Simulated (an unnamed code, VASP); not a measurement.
# Cross-check of ZrO2 between VASP and the unnamed code, part 2 of 3

Wanted: the spread between two codes on one cell, functional and k mesh. The cell is taken from a series of runs on this material, whose earlier steps may have relaxed, scaled, displaced or heated it; both programs get it as it stands.

VASP 6.6.1 and the unnamed code.

So far: The structure; VASP: zone-centre phonons, PBE.

**2. VASP: zone-centre phonons, PBE (continued)**

Level of this step: PBE; plane waves and PAW (O, Zr_sv) (VASP).

From OUTCAR (step 2):

```text
ion  position               nearest neighbor table
   1  0.000  0.500  0.207-   5 2.07   5 2.07   6 2.33   6 2.33
   2  0.000  0.500  0.707-   6 2.07   6 2.07   5 2.33   5 2.33
   3  0.500  0.000  0.293-   6 2.07   6 2.07   5 2.33   5 2.33
   4  0.500  0.000  0.793-   5 2.07   5 2.07   6 2.33   6 2.33
   5  0.000  0.000  0.000-   1 2.07   4 2.07   1 2.07   4 2.07   3 2.33   2 2.33   3 2.33   2 2.33
                             6 3.59   6 3.59   6 3.59   6 3.59   6 3.59   6 3.59   6 3.59   6 3.59
   6  0.500  0.500  0.500-   2 2.07   3 2.07   3 2.07   2 2.07   1 2.33   4 2.33   1 2.33   4 2.33
                             5 3.59   5 3.59   5 3.59   5 3.59   5 3.59   5 3.59   5 3.59   5 3.59

  LATTYP: Found a simple tetragonal cell.
 ALAT       =     3.5648199702
 C/A-ratio  =     1.4374803570

 Subroutine GETGRP returns: Found 16 space group operations
 (whereof  8 operations were pure point group operations)

The static configuration has the point symmetry D_2d.
 The point group associated with its full space group is D_4h.

 Found     60 irreducible k-points:

   k-points           NKPTS =     60   k-points in BZ     NKDIM =     60   number of bands    NBANDS=     30

   dimension x,y,z NGX =    28 NGY =   28 NGZ =   42
   dimension x,y,z NGXF=    56 NGYF=   56 NGZF=   84

   ENCUT  =  600.0 eV  44.10 Ry    6.64 a.u.   7.12  7.12 10.23*2*pi/ulx,y,z

   NELECT =      48.0000    total number of electrons

 k-points in reciprocal lattice and weights: Automatic mesh
   0.00000000  0.00000000  0.00000000       0.003
   0.12500000  0.00000000  0.00000000       0.010
   0.25000000  0.00000000  0.00000000       0.010
   0.37500000  0.00000000  0.00000000       0.010
   0.50000000  0.00000000  0.00000000       0.005
   0.12500000  0.12500000  0.00000000       0.010
   0.25000000  0.12500000  0.00000000       0.021
   0.37500000  0.12500000  0.00000000       0.021
   0.50000000  0.12500000  0.00000000       0.010
[...]
0.50000000  0.37500000  0.50000000       0.010
   0.50000000  0.50000000  0.50000000       0.003

 average (electrostatic) potential at core
       1 -66.5450       2 -66.5450       3 -66.5450       4 -66.5450       5 -75.4631
       6 -75.4631

 Eigenvectors and eigenvalues of the dynamical matrix
 ----------------------------------------------------

   1 f  =   20.112249 THz   126.368991 2PiTHz  670.872431 cm-1    83.177543 meV
             X         Y         Z           dx          dy          dz
      0.000000  1.782410  1.059860     0.000000   -0.000000    0.500000
      0.000000  1.782410  3.622039     0.000000    0.000000   -0.500000
      1.782410  0.000000  1.502320    -0.000000    0.000000    0.500000
      1.782410  0.000000  4.064499    -0.000000   -0.000000   -0.500000
      0.000000  0.000000  0.000000    -0.000000    0.000000   -0.000000
      1.782410  1.782410  2.562179     0.000000   -0.000000    0.000000

   2 f  =   19.768412 THz   124.208597 2PiTHz  659.403254 cm-1    81.755547 meV
             X         Y         Z           dx          dy          dz
      0.000000  1.782410  1.059860     0.031368    0.038925    0.000000
      0.000000  1.782410  3.622039    -0.699057   -0.001747   -0.000000
      1.782410  0.000000  1.502320    -0.031368   -0.038925    0.000000
      1.782410  0.000000  4.064499     0.699057    0.001747   -0.000000
      0.000000  0.000000  0.000000    -0.093756   -0.005221    0.000000
      1.782410  1.782410  2.562179     0.093756    0.005221   -0.000000

   3 f  =   19.768412 THz   124.208597 2PiTHz  659.403254 cm-1    81.755547 meV
             X         Y         Z           dx          dy          dz
      0.000000  1.782410  1.059860     0.001747   -0.699057   -0.000000
      0.000000  1.782410  3.622039    -0.038925    0.031368    0.000000
      1.782410  0.000000  1.502320    -0.001747    0.699057   -0.000000
      1.782410  0.000000  4.064499     0.038925   -0.031368    0.000000
      0.000000  0.000000  0.000000    -0.005221    0.093756    0.000000
      1.782410  1.782410  2.562179     0.005221   -0.093756    0.000000

   4 f  =   18.169946 THz   114.165139 2PiTHz  606.084165 cm-1    75.144826 meV
             X         Y         Z           dx          dy          dz
      0.000000  1.782410  1.059860    -0.000000   -0.000000   -0.482525
      0.000000  1.782410  3.622039    -0.000000   -0.000000    0.482525
      1.782410  0.000000  1.502320     0.000000    0.000000    0.482525
      1.782410  0.000000  4.064499     0.000000    0.000000   -0.482525
      0.000000  0.000000  0.000000    -0.000000    0.000000    0.185308
      1.782410  1.782410  2.562179    -0.000000    0.000000   -0.185308

   5 f  =   14.085092 THz    88.499242 2PiTHz  469.828091 cm-1    58.251233 meV
             X         Y         Z           dx          dy          dz
      0.000000  1.782410  1.059860     0.694565   -0.006352    0.000000
      0.000000  1.782410  3.622039     0.036865   -0.119672    0.000000
      1.782410  0.000000  1.502320    -0.694565    0.006352   -0.000000
      1.782410  0.000000  4.064499    -0.036865    0.119672   -0.000000
      0.000000  0.000000  0.000000    -0.042484   -0.007320   -0.000000
      1.782410  1.782410  2.562179     0.042484    0.007320   -0.000000

   6 f  =   14.085092 THz    88.499242 2PiTHz  469.828091 cm-1    58.251233 meV
             X         Y         Z           dx          dy          dz
      0.000000  1.782410  1.059860    -0.119672   -0.036865    0.000000
      0.000000  1.782410  3.622039    -0.006352   -0.694565    0.000000
      1.782410  0.000000  1.502320     0.119672    0.036865   -0.000000
      1.782410  0.000000  4.064499     0.006352    0.694565   -0.000000
      0.000000  0.000000  0.000000     0.007320   -0.042484    0.000000
      1.782410  1.782410  2.562179    -0.007320    0.042484    0.000000

   7 f  =   13.463632 THz    84.594492 2PiTHz  449.098410 cm-1    55.681081 meV
             X         Y         Z           dx          dy          dz
      0.000000  1.782410  1.059860     0.028668    0.615232   -0.000000
      0.000000  1.782410  3.622039    -0.236906   -0.074449   -0.000000
      1.782410  0.000000  1.502320     0.028668    0.615232    0.000000
      1.782410  0.000000  4.064499    -0.236906   -0.074449    0.000000
      0.000000  0.000000  0.000000     0.087285   -0.226675   -0.000000
      1.782410  1.782410  2.562179     0.087285   -0.226675   -0.000000

   8 f  =   13.463632 THz    84.594492 2PiTHz  449.098410 cm-1    55.681081 meV
             X         Y         Z           dx          dy          dz
      0.000000  1.782410  1.059860    -0.074449    0.236906   -0.000000
      0.000000  1.782410  3.622039     0.615232   -0.028668   -0.000000
      1.782410  0.000000  1.502320    -0.074449    0.236906   -0.000000
      1.782410  0.000000  4.064499     0.615232   -0.028668    0.000000
      0.000000  0.000000  0.000000    -0.226675   -0.087285    0.000000
      1.782410  1.782410  2.562179    -0.226675   -0.087285   -0.000000

   9 f  =   10.250820 THz    64.407800 2PiTHz  341.930543 cm-1    42.393965 meV
             X         Y         Z           dx          dy          dz
      0.000000  1.782410  1.059860     0.000000   -0.000000   -0.430219
      0.000000  1.782410  3.622039    -0.000000   -0.000000   -0.430219
      1.782410  0.000000  1.502320    -0.000000   -0.000000   -0.430219
      1.782410  0.000000  4.064499    -0.000000    0.000000   -0.430219
      0.000000  0.000000  0.000000     0.000000    0.000000    0.360310
      1.782410  1.782410  2.562179    -0.000000   -0.000000    0.360310

  10 f  =    9.803674 THz    61.598300 2PiTHz  327.015363 cm-1    40.544719 meV
             X         Y         Z           dx          dy          dz
      0.000000  1.782410  1.059860     0.000000   -0.000000    0.131032
      0.000000  1.782410  3.622039    -0.000000   -0.000000   -0.131032
      1.782410  0.000000  1.502320    -0.000000   -0.000000   -0.131032
      1.782410  0.000000  4.064499    -0.000000    0.000000    0.131032
      0.000000  0.000000  0.000000     0.000000    0.000000    0.682394
      1.782410  1.782410  2.562179    -0.000000   -0.000000   -0.682394

  11 f  =    8.137421 THz    51.128925 2PiTHz  271.435150 cm-1    33.653654 meV
             X         Y         Z           dx          dy          dz
      0.000000  1.782410  1.059860     0.000000   -0.000000   -0.500000
      0.000000  1.782410  3.622039    -0.000000   -0.000000   -0.500000
      1.782410  0.000000  1.502320     0.000000   -0.000000    0.500000
      1.782410  0.000000  4.064499    -0.000000    0.000000    0.500000
      0.000000  0.000000  0.000000     0.000000   -0.000000   -0.000000
      1.782410  1.782410  2.562179    -0.000000   -0.000000   -0.000000

  12 f  =    4.479823 THz    28.147559 2PiTHz  149.430817 cm-1    18.527052 meV
             X         Y         Z           dx          dy          dz
      0.000000  1.782410  1.059860     0.654259   -0.000075    0.000000
      0.000000  1.782410  3.622039    -0.019389    0.002526    0.000000
      1.782410  0.000000  1.502320     0.654259   -0.000075   -0.000000
      1.782410  0.000000  4.064499    -0.019389    0.002526   -0.000000
      0.000000  0.000000  0.000000    -0.267510   -0.001033   -0.000000
      1.782410  1.782410  2.562179    -0.267510   -0.001033   -0.000000

  13 f  =    4.479823 THz    28.147559 2PiTHz  149.430817 cm-1    18.527052 meV
             X         Y         Z           dx          dy          dz
      0.000000  1.782410  1.059860     0.002526    0.019389   -0.000000
      0.000000  1.782410  3.622039    -0.000075   -0.654259   -0.000000
      1.782410  0.000000  1.502320     0.002526    0.019389    0.000000
      1.782410  0.000000  4.064499    -0.000075   -0.654259    0.000000
      0.000000  0.000000  0.000000    -0.001033    0.267510    0.000000
      1.782410  1.782410  2.562179    -0.001033    0.267510    0.000000
    [... 43 further lines ...]
      0.000000  0.000000  0.000000     0.565884    0.221837   -0.000000
      1.782410  1.782410  2.562179     0.565884    0.221837   -0.000000

 MACROSCOPIC STATIC DIELECTRIC TENSOR IONIC CONTRIBUTION
 ------------------------------------------------------
          41.265453     0.000000     0.000000
           0.000000    41.265453    -0.000000
           0.000000    -0.000000    14.141819
 ------------------------------------------------------

 ELASTIC MODULI CONTR FROM IONIC RELAXATION (kBar)
 Direction    XX          YY          ZZ          XY          YZ          ZX
 --------------------------------------------------------------------------------
 XX        -743.7955    285.4304   -531.9036      0.0000      0.0000     -0.0000
 YY         285.4304   -743.7955   -531.9036      0.0000      0.0000     -0.0000
 ZZ        -531.9036   -531.9036  -1234.4811      0.0000      0.0000     -0.0000
 XY           0.0000      0.0000      0.0000      0.0000      0.0000      0.0000
 YZ           0.0000      0.0000      0.0000      0.0000   -632.8672      0.0000
 ZX          -0.0000     -0.0000     -0.0000      0.0000      0.0000   -643.6457
 --------------------------------------------------------------------------------

 PIEZOELECTRIC TENSOR IONIC CONTR  for field in x, y, z        (C/m^2)
          XX          YY          ZZ          XY          YZ          ZX
  --------------------------------------------------------------------------------
  x    -0.00000    -0.00000    -0.00000     0.00000    -0.00000    -0.00000
  y     0.00000     0.00000     0.00000     0.00000     0.00000    -0.00000
  z     0.00000    -0.00000    -0.00000     0.00000     0.00000     0.00000
```

[end of part 2 of 3]

[Lines on the potential files, build, host, timing and source positions are cut from VASP's logs without a mark.]

[Logs are printed without paths, hosts, clocks, repeated set-up lines and the standing remarks that a program may print on its own settings, such as how far it seeks lower states.]

[Hosts, paths, dates, database ids (printed as entryN), source tags and the programs' standing remarks are cut or masked in the printed files.]

[VASP runs that did not converge can be left out without a line of their own.]
